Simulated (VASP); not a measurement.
CaPd, 2 atoms in the cell. It takes space group Pm-3m (No. 221, cubic). Conventional cell: a = 3.506 Å, b = 3.506 Å, c = 3.506 Å, α = 90.00°, β = 90.00°, γ = 90.00°. Around Ca (site symmetry m-3m) lie 8 Pd at 3.04 Å. Pd (site symmetry m-3m) is surrounded by 8 Ca at 3.04 Å. The cell comes from a database or a generator and needn't be the stable form of this composition.

| Item | Value |
| --- | --- |
| Program | VASP 6.6.1 |
| Task | single point |
| Functional | PBE |
| Potentials or basis | VASP PAW PBE potentials, release 64 (Ca_sv, Pd) |
| Cutoff | 520 eV |
| k mesh | 4 × 4 × 4 |
| Occupations | gaussian, width 0.1 eV |
| Spin | no spin polarisation |
| Dipole correction | no |
| Further INCAR settings | ALGO = Fast; EDIFF = 1e-06; NBANDS = 17 |

Potentials or basis: VASP PAW PBE potentials, release 64 (Ca_sv, Pd).

Command:

```console
$ cat potpaw_PBE.64/Ca_sv/POTCAR potpaw_PBE.64/Pd/POTCAR > POTCAR
$ mpirun -np 1 vasp_std > vasp.out
```

Hardware: 1 thread of Intel(R) Xeon(R) 6975P-C (Granite Rapids) (shared host).

How long does it take, and how much memory?

Wall time 8.6 s on 1 thread of Intel(R) Xeon(R) 6975P-C (Granite Rapids) (shared host), peak memory 0.14 GiB. Counts: scf iterations 15, k points 10.
